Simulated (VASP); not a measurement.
Consider MgI2, space group P-3m1.

```xyz
3
Lattice="4.1400 0.0000 0.0000 -2.0700 3.5853 0.0000 0.0000 0.0000 6.8800" Properties=species:S:1:pos:R:3 pbc="T T T"
I     2.0700    1.1951    5.1600
I     0.0000    2.3902    1.7200
Mg    0.0000    0.0000    0.0000
```

Computed with VASP 6.6.1: PBE, spin-orbit coupling; plane waves and PAW (I, Mg). Settings: PAW datasets (I, Mg), PAW release PBE 64, 7×7×4 k-mesh, ENCUT 400 eV, ISMEAR 0, SIGMA 0.05 eV. Independent particles: no excitons, no quasiparticle shift.

The database entry behind the starting cell has ideal inner coordinates that were not refined, so it need not match the best structure at ambient conditions.

**Question.** What does the calculation give for the real dielectric function against photon energy?

Below the first absorption Re ε rises steadily from its static value, 5.04 (n = √ε = 2.24), as the Kramers-Kronig relation demands.

The real dielectric function by photon energy:

```tsv
photon energy (eV)	xx	zz
0	5.04	4.90
1	5.15	5.00
2	5.55	5.36
3	6.55	6.25
4	8.42	7.96
5	6.96	7.69
6	3.26	6.23
7	1.67	0.834
8	-2.57	-3.08
9	-2.01	-2.20
10	-1.40	-1.44
11	-1.15	-1.00
12	-0.859	-0.771
13	-0.641	-0.602
14	-0.287	-0.408
15	-0.132	-0.187
16	-0.0459	0.00235
17	0.0485	0.0567
18	0.168	0.170
19	0.225	0.232
20	0.296	0.298
21	0.380	0.377
22	0.425	0.417
23	0.464	0.464
24	0.517	0.514
```

Run time: 95 s on 4 MPI ranks of Intel Xeon Platinum 8488C (Sapphire Rapids), shared host (VASP, SCF and optical response, PBE, spin-orbit, MgI2, 3 atoms, k-mesh 7×7×4, cutoff 400 eV).

[Lines on the potential files, build, host, timing and source positions are cut from VASP's logs without a mark.]

[Logs are printed without paths, hosts, clocks, repeated set-up lines and the standing remarks that a program may print on its own settings, such as how far it seeks lower states.]

[Hosts, paths, dates, database ids (printed as entryN), source tags and the programs' standing remarks are cut or masked in the printed files.]
